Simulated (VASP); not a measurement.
Set up this calculation in VASP 6.6.1, as the native input.

```
Task                   : electric field gradients
Functional             : PBEsol
Potentials or basis    : VASP PAW PBE potentials, release 64 (Cd, Ag)
Cutoff                 : 520 eV
k mesh                 : 12 × 12 × 12
Occupations            : fermi-dirac, width 0.05 eV
Spin                   : no spin polarisation
Dipole correction      : no
Further INCAR settings : ALGO = Normal; EDIFF = 1e-08; NBANDS = 18
```

The structure of CdAg lies in POSCAR:

```
CdAg
1.0
    3.3953106987      0.0000000000      0.0000000000
    0.0000000000      3.3953106987      0.0000000000
    0.0000000000      0.0000000000      3.3953106987
Cd Ag
1 1
Direct
    0.5000000000      0.5000000000      0.5000000000
    0.0000000000      0.0000000000      0.0000000000
```

One way to write it, as run:

INCAR

```
SYSTEM = CdAg
ALGO = Normal
EDIFF = 1E-8
ENCUT = 520
GGA = PS
ISIF = 2
ISMEAR = -1
LASPH = .TRUE.
LCHARG = .FALSE.
LEFG = .TRUE.
LREAL = .FALSE.
LWAVE = .FALSE.
NBANDS = 18
NELM = 80
PREC = Accurate
SIGMA = 0.05
```

KPOINTS

```
k-points
0
G
  12 12 12
  0 0 0
```

Potentials or basis: VASP PAW PBE potentials, release 64 (Cd, Ag).

The run is started by

```bash
$ cat potpaw_PBE.64/Cd/POTCAR potpaw_PBE.64/Ag/POTCAR > POTCAR
$ mpirun -np 1 vasp_std > vasp.out
```

It gave:

```json
{
 "Pressure": "-5.7 GPa",
 "Band gap on the k mesh": "zero (an odd number of electrons rules out a gap without spin polarisation)",
 "Largest electric field gradient by atom": "under 0.05 V/Å² on every atom"
}
```

Caveat: the cell stands under tension; the PAW data sets were made with another functional, which shifts forces and pressure a little.

It took 42 s on 1 thread of Intel(R) Xeon(R) Platinum 8488C (Sapphire Rapids) (shared host), peak memory 0.19 GiB.
